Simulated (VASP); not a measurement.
# HoBi (Pm-3m) in VASP: notebook, part 2 of 2

VASP 6.6.1. The steps go on from the part before.

## Step 3: Relaxation of cell and atoms, LAK, collinear spin, ferromagnetic start

Contents of INCAR:

```
PREC = Accurate
ENCUT = 600
EDIFF = 1E-6
ISMEAR = 1
SIGMA = 0.1
LREAL = False
LASPH = True
NELM = 100
ALGO = Normal
ISIF = 3
LWAVE = False
LCHARG = False
ISPIN = 2
MAGMOM = 0 4
LORBIT = 11
LMAXMIX = 6
METAGGA = LAK
LMIXTAU = True
IBRION = 2
NSW = 40
EDIFFG = -0.01
```

Contents of KPOINTS:

```
regular mesh
0
Gamma
  7 7 7
```

Contents of POSCAR:

```
HoBi
1.0
    3.8830220000      0.0000000000      0.0000000000
    0.0000000000      3.8830220000      0.0000000000
    0.0000000000      0.0000000000      3.8830220000
Bi Ho
1 1
Direct
    0.5000000000      0.5000000000      0.5000000000
    0.0000000000      0.0000000000      0.0000000000
```

Potentials or basis: VASP PAW PBE potentials, release 64 (Bi_d, Ho).

The run is started by

```console
$ cat potpaw_PBE.64/Bi_d/POTCAR potpaw_PBE.64/Ho/POTCAR > POTCAR
$ mpirun -np 1 vasp_std > vasp.out
```

OUTCAR:

```text
PREC = Accurate
   ENCUT = 600
   EDIFF = 1E-6
   ISMEAR = 1
   LREAL = False
   LASPH = True
   NELM = 100
   ISIF = 3
   ISPIN = 2
   LORBIT = 11
   METAGGA = LAK
   IBRION = 2
   NSW = 40
   EDIFFG = -0.01

 ion  position               nearest neighbor table
   1  0.500  0.500  0.500-   2 3.36   2 3.36   2 3.36   2 3.36   2 3.36   2 3.36   2 3.36   2 3.36

   2  0.000  0.000  0.000-   1 3.36   1 3.36   1 3.36   1 3.36   1 3.36   1 3.36   1 3.36   1 3.36

  LATTYP: Found a simple cubic cell.
 ALAT       =     3.8830220000

  Lattice vectors:

 A1 = (   3.8830220000,   0.0000000000,   0.0000000000)
 A2 = (   0.0000000000,   3.8830220000,   0.0000000000)
 A3 = (   0.0000000000,   0.0000000000,   3.8830220000)

Analysis of symmetry for initial positions (statically):
=====================================================================
 Subroutine PRICEL returns:
 Original cell was already a primitive cell.

 Routine SETGRP: Setting up the symmetry group for a
 simple cubic supercell.

 Subroutine GETGRP returns: Found 48 space group operations
 (whereof 48 operations were pure point group operations)
 out of a pool of 48 trial point group operations.

The static configuration has the point symmetry O_h .

Analysis of symmetry for dynamics (positions and initial velocities):
=====================================================================
 Subroutine PRICEL returns:
 Original cell was already a primitive cell.

 Routine SETGRP: Setting up the symmetry group for a
 simple cubic supercell.

 Subroutine GETGRP returns: Found 48 space group operations
 (whereof 48 operations were pure point group operations)
 out of a pool of 48 trial point group operations.

The dynamic configuration has the point symmetry O_h .

Analysis of structural, dynamic, and magnetic symmetry:
[... 138 lines left out ...]
 spin polarized calculation
 Methfessel and Paxton  Order N= 1 SIGMA  =   0.10
  energy-cutoff  :      600.00
  volume of cell :       58.55
 maximum number of plane-waves:      1969
 NGX is ok and might be reduce to    32
   NGX = 15   NGY = 15   NGZ = 15

--------------------------------------- Ionic step        1  -------------------------------------------

 number of electron      35.9999992 magnetization       3.5260792

 Free energy of the ion-electron system (eV)
  ---------------------------------------------------
  ext. energy  EPLUGINS =         0.00000000
  ---------------------------------------------------
  free energy    TOTEN  =        99.88881466 eV

  energy without entropy =       99.88704405  energy(sigma->0) =       99.88822446

------------------------ aborting loop because EDIFF is reached ----------------------------------------

  FORCE on cell =-STRESS in cart. coord.  units (eV):
  Direction    XX          YY          ZZ          XY          YZ          ZX
  --------------------------------------------------------------------------------------
  -------------------------------------------------------------------------------------
  Total        1.6614231      1.6614231      1.6614231     -0.0000000      0.0000000      0.0000000
  in kB       45.4654271     45.4654271     45.4654271     -0.0000000      0.0000000      0.0000000
  external PRESSURE =      45.4654271 kB  Pullay stress =       0.0000000 kB
[... 167 lines left out ...]
--------------------------------------- Ionic step        6  -------------------------------------------

 number of electron      36.0000011 magnetization      -3.4568343

 Free energy of the ion-electron system (eV)
  ---------------------------------------------------
  ext. energy  EPLUGINS =         0.00000000
  ---------------------------------------------------
  free energy    TOTEN  =        99.81790401 eV

  energy without entropy =       99.82082525  energy(sigma->0) =       99.81887775

 E-fermi :   5.3175     XC(G=0): -10.6490

 val. band max:        5.3013093269   @ k =   0.4286   0.4286   0.0000
 cond. band min:       5.3226561027   @ k =   0.2857   0.2857   0.1429
 fundamental gap:      0.0213467758
 Fermi energy:         5.3175429879

 spin component 1

 k-point     1 :       0.0000    0.0000    0.0000
  band No.  band energies     occupation
      1     -42.4987      1.00000
      2     -17.8760      1.00000
      3     -17.8760      1.00000
      4     -17.8502      1.00000
      5     -17.8502      1.00000
      6     -17.8502      1.00000
[... 529 lines left out ...]
     23       8.6863      0.00000
     24      11.3743      0.00000
 Fermi energy:         5.3175429879

 spin component 2

 k-point     1 :       0.0000    0.0000    0.0000
  band No.  band energies     occupation
      1     -45.2745      1.00000
      2     -19.2562      1.00000
      3     -19.2562      1.00000
      4     -19.2548      1.00000
      5     -17.8718      1.00000
      6     -17.8718      1.00000
[... 558 lines left out ...]
  FREE ENERGIE OF THE ION-ELECTRON SYSTEM (eV)
  ---------------------------------------------------
  free  energy   TOTEN  =        99.8179040062 eV

  energy  without entropy=       99.8208252492  energy(sigma->0) =       99.81887775

 reached required accuracy - stopping structural energy minimisation

 total charge

# of ion       s       p       d       f       tot
--------------------------------------------------
    1        1.449   1.479   9.882   0.000  12.810
    2        2.054   5.723   0.295  10.437  18.509
--------------------------------------------------
tot          3.503   7.202  10.177  10.437  31.319

 magnetization (x)

# of ion       s       p       d       f       tot
--------------------------------------------------
    1       -0.000   0.015  -0.001   0.000   0.015
    2       -0.001   0.076  -0.018  -3.382  -3.325
--------------------------------------------------
tot         -0.001   0.091  -0.019  -3.382  -3.311
```

OSZICAR:

```text
N       E                     dE             d eps       ncg     rms          rms(c)
DAV:   1     0.396570942457E+03    0.39657E+03   -0.16981E+04  2608   0.818E+03
[... 236 lines left out ...]
DAV:   9     0.998178973744E+02    0.24692E-04   -0.36710E-05  3688   0.161E-01    0.146E-01
DAV:  10     0.998178811226E+02   -0.16252E-04   -0.55730E-05  3552   0.182E-01    0.141E-01
DAV:  11     0.998178514767E+02   -0.29646E-04   -0.51243E-05  3688   0.145E-01    0.184E-01
DAV:  12     0.998178845218E+02    0.33045E-04   -0.12503E-05  2752   0.115E-01    0.120E-01
DAV:  13     0.998179028090E+02    0.18287E-04   -0.11565E-05  2680   0.121E-01    0.445E-02
DAV:  14     0.998179047736E+02    0.19646E-05   -0.30519E-06  2328   0.224E-02    0.175E-02
DAV:  15     0.998179040062E+02   -0.76745E-06   -0.46954E-07  1448   0.124E-02
   6 F= 0.99817904E+02 E0= 0.99818878E+02  d E =0.390838E-04  mag=    -3.4566
```

Run time: 41 min. Hardware: 1 thread of Intel Xeon Platinum 8259CL at 2.50GHz (Skylake/Cascade Lake), shared host; peak memory 0.28 GiB.

Results:

```
Free energy                                           : 99.8179 eV
Relaxed volume                                        : 31.96 Å³/atom
Relaxed cell                                          : a = 3.998 Å, b = 3.998 Å, c = 3.998 Å, α = 90.00°, β = 90.00°, γ = 90.00°
Space group after relaxing (to 0.05 Å)                : Pm-3m (No. 221)
Energy gained by relaxing                             : 35.5 meV/atom
Ionic steps                                           : 6
Pressure after relaxing                               : 0.0 GPa
Band gap on the k mesh                                : none (metal or under the smearing width)
Net moment                                            : -3.46 μB per cell
Site moments                                          : Bi +0.01; Ho -3.33 μB
Valence electrons inside the program's atomic spheres : Bi 12.81; Ho 18.51
```

The path:
| step | energy change (eV) | largest force (eV/Å) | pressure (GPa) | volume (Å³) |
| --- | --- | --- | --- | --- |
| 1 | 0.0000 | 0.0000 | 4.55 | 58.55 |
| 2 | -0.0647 | 0.0000 | -1.26 | 65.87 |
| 3 | -0.0709 | 0.0000 | 0.28 | 63.95 |
| 4 | -0.0709 | 0.0000 | -0.55 | 64.29 |
| 5 | -0.0709 | 0.0000 | -0.08 | 64.06 |
| 6 | -0.0709 | 0.0000 | 0.01 | 63.91 |

Final structure:
```cif
data_structure
_symmetry_space_group_name_H-M 'P 1'
_symmetry_Int_Tables_number 1
_cell_length_a 3.9982
_cell_length_b 3.9982
_cell_length_c 3.9982
_cell_angle_alpha 90.000
_cell_angle_beta 90.000
_cell_angle_gamma 90.000
_cell_volume 63.91
loop_
_atom_site_label
_atom_site_type_symbol
_atom_site_fract_x
_atom_site_fract_y
_atom_site_fract_z
_atom_site_occupancy
Bi1 Bi 0.50000 0.50000 0.50000 1
Ho1 Ho 0.00000 0.00000 0.00000 1
```

Caveat: the magnetic or orbital state may not be the lowest; the PAW data sets were made with another functional, which shifts forces and pressure a little; spin-orbit coupling is left out, which moves the levels of the heavy elements; without U or exact exchange the f levels are misplaced, which can shift volumes. The state reached can hang on the start; a lower one may exist.

## Step 4: Single point, PBE, collinear spin, ferromagnetic start

Contents of INCAR:

```
SYSTEM = HoBi
PREC = Accurate
ENCUT = 900
EDIFF = 1E-8
ISMEAR = 0
SIGMA = 0.05
LREAL = .FALSE.
LASPH = .TRUE.
NELM = 100
ALGO = Normal
ISIF = 2
LWAVE = .FALSE.
LCHARG = .FALSE.
ISPIN = 2
MAGMOM = 0 4
LORBIT = 11
LMAXMIX = 6
GGA = PE
ADDGRID = .FALSE.
```

Contents of KPOINTS:

```
Automatic mesh
0
G
  17 17 17
  0 0 0
```

POSCAR is that of step 3.

The run is started by

```console
$ cat potpaw_PBE.64/Bi_d/POTCAR potpaw_PBE.64/Ho/POTCAR > POTCAR
$ mpirun -np 1 vasp_std > vasp.out
```

Wall time 29 min (1 thread of Intel Xeon Platinum 8259CL at 2.50GHz (Skylake/Cascade Lake), shared host); peak memory 1 GiB.

Results (log left out):

```yaml
Free_energy: -11.8041 eV
Pressure: 2.2 GPa
Band_gap_on_the_k_mesh: none (metal or under the smearing width)
Net_moment: 3.50 μB per cell
Site_moments: Bi +0.02; Ho +3.38 μB
Valence_electrons_inside_the_program's_atomic_spheres: Bi 12.96; Ho 18.56
```

Levels at points of the mesh, in eV from the Fermi level:
Spin up:
```
           k point  band 18  band 19  band 20  band 21  band 22  band 23
(0.00, 0.00, 0.00)     0.01     0.01     0.65     0.65     0.65     1.66
```
Spin down:
```
           k point  band 14  band 15  band 16  band 17  band 18  band 19
(0.00, 0.00, 0.00)    -0.37     0.17     0.17     0.92     0.92     0.92
```

Caveat: the magnetic or orbital state may not be the lowest; spin-orbit coupling is left out, which moves the levels of the heavy elements; without U or exact exchange the f levels are misplaced, which can shift volumes. The state reached can hang on the start; a lower one may exist.

## Step 5: Single point, PBE, collinear spin, ferromagnetic start

INCAR: that of step 4 with these lines changed.

```diff
@@ -2,6 +2,6 @@
 PREC = Accurate
-ENCUT = 900
-EDIFF = 1E-8
+ENCUT = 250
+EDIFF = 1E-6
 ISMEAR = 0
-SIGMA = 0.05
+SIGMA = 0.1
 LREAL = .FALSE.
```

Contents of KPOINTS:

```
Automatic mesh
0
G
  5 5 5
  0 0 0
```

POSCAR is that of step 4.

Potentials or basis: VASP PAW PBE potentials, release 64 (Bi_d, Ho).

The run is started by

```console
$ cat potpaw_PBE.64/Bi_d/POTCAR potpaw_PBE.64/Ho/POTCAR > POTCAR
$ mpirun -np 1 vasp_std > vasp.out
```

OUTCAR:

```text
SYSTEM = HoBi
   PREC = Accurate
   ENCUT = 250
   EDIFF = 1E-6
   ISMEAR = 0
   LREAL = .FALSE.
   LASPH = .TRUE.
   NELM = 100
   ISIF = 2
   ISPIN = 2
   LORBIT = 11
   GGA = PE

 Found     10 irreducible k-points:

 Following reciprocal coordinates:
            Coordinates               Weight
  0.000000  0.000000  0.000000      1.000000
  0.200000  0.000000  0.000000      6.000000
  0.400000  0.000000  0.000000      6.000000
  0.200000  0.200000  0.000000     12.000000
[... 417 lines left out ...]

 VOLUME and BASIS-vectors are now :
 -----------------------------------------------------------------------------
  energy-cutoff  :      250.00
  volume of cell :       58.55
      direct lattice vectors                 reciprocal lattice vectors
     3.883022000  0.000000000  0.000000000     0.257531376  0.000000000  0.000000000
     0.000000000  3.883022000  0.000000000     0.000000000  0.257531376  0.000000000
     0.000000000  0.000000000  3.883022000     0.000000000  0.000000000  0.257531376

 POSITION                                       TOTAL-FORCE (eV/Angst)
 -----------------------------------------------------------------------------------
      1.94151      1.94151      1.94151         0.000000      0.000000      0.000000
      0.00000      0.00000      0.00000         0.000000      0.000000      0.000000
 -----------------------------------------------------------------------------------
    total drift:                                0.000000      0.000000      0.000000

  FREE ENERGIE OF THE ION-ELECTRON SYSTEM (eV)
  ---------------------------------------------------
  free  energy   TOTEN  =       -11.5368191872 eV

  energy  without entropy=      -11.4978027820  energy(sigma->0) =      -11.51731098

 total charge

# of ion       s       p       d       f       tot
--------------------------------------------------
    1        1.471   1.590   9.887   0.000  12.949
    2        2.064   5.798   0.377  10.350  18.589
--------------------------------------------------
tot          3.535   7.388  10.265  10.350  31.538

 magnetization (x)

# of ion       s       p       d       f       tot
--------------------------------------------------
    1       -0.002  -0.026   0.003   0.000  -0.025
    2        0.006  -0.024   0.058   3.430   3.470
--------------------------------------------------
tot          0.004  -0.050   0.061   3.430   3.446
```

Run time: 51 s. Hardware: 1 thread of Intel Xeon Platinum 8259CL at 2.50GHz (Skylake/Cascade Lake), shared host; peak memory 0.14 GiB.

The run converged, but a check on its numbers failed (symmetry, net force, bounds or a known fault of this set-up), so they aren't taken as properties of the crystal.

Caveat: the cutoff lies under the usual one of these potentials, so the numbers hold a large basis-set error; the magnetic or orbital state may not be the lowest; spin-orbit coupling is left out, which moves the levels of the heavy elements; without U or exact exchange the f levels are misplaced, which can shift volumes.

## Step 6: Single point, PBE, collinear spin, ferromagnetic start

INCAR: that of step 5 with these lines changed.

```diff
@@ -2,3 +2,3 @@
 PREC = Accurate
-ENCUT = 250
+ENCUT = 300
 EDIFF = 1E-6
```

KPOINTS is that of step 5.

POSCAR is that of step 5.

Potentials or basis: VASP PAW PBE potentials, release 64 (Bi_d, Ho).

The run is started by

```console
$ cat potpaw_PBE.64/Bi_d/POTCAR potpaw_PBE.64/Ho/POTCAR > POTCAR
$ mpirun -np 1 vasp_std > vasp.out
```

Run time: 31 s. Hardware: 1 thread of Intel Xeon Platinum 8259CL at 2.50GHz (Skylake/Cascade Lake), shared host; peak memory 0.15 GiB.

The run converged, but a check on its numbers failed (symmetry, net force, bounds or a known fault of this set-up), so they aren't taken as properties of the crystal.

Caveat: the cutoff lies under the usual one of these potentials, so the numbers hold a large basis-set error; the magnetic or orbital state may not be the lowest; spin-orbit coupling is left out, which moves the levels of the heavy elements; without U or exact exchange the f levels are misplaced, which can shift volumes.

## Step 7: Overview

```tsv
task	level	cell	k mesh	cutoff (eV)	smearing	gap on the mesh (eV)	pressure (GPa)	moment (μB)	relaxed volume (Å³/atom)
relaxation of cell and atoms	r2SCAN	relaxed	7 × 7 × 7	600	methfessel-paxton 0.1 eV	none	0.0	3.48	30.34
relaxation of cell and atoms	LAK	relaxed	7 × 7 × 7	600	methfessel-paxton 0.1 eV	none	0.0	3.46	31.96
single point	PBE	as given	17 × 17 × 17	900	gaussian 0.05 eV	none	2.2	3.50	-
```

Alike in all rows: potentials or basis VASP PAW PBE potentials, release 64 (Bi_d, Ho); spin collinear, ferromagnetic start.

Caveats: the magnetic or orbital state may not be the lowest; spin-orbit coupling is left out, which moves the levels of the heavy elements; without U or exact exchange the f levels are misplaced, which can shift volumes; the PAW data sets were made with another functional, which shifts forces and pressure a little (some runs).

Total energies depend on the potentials used, so only differences within one code and one set of settings carry meaning.
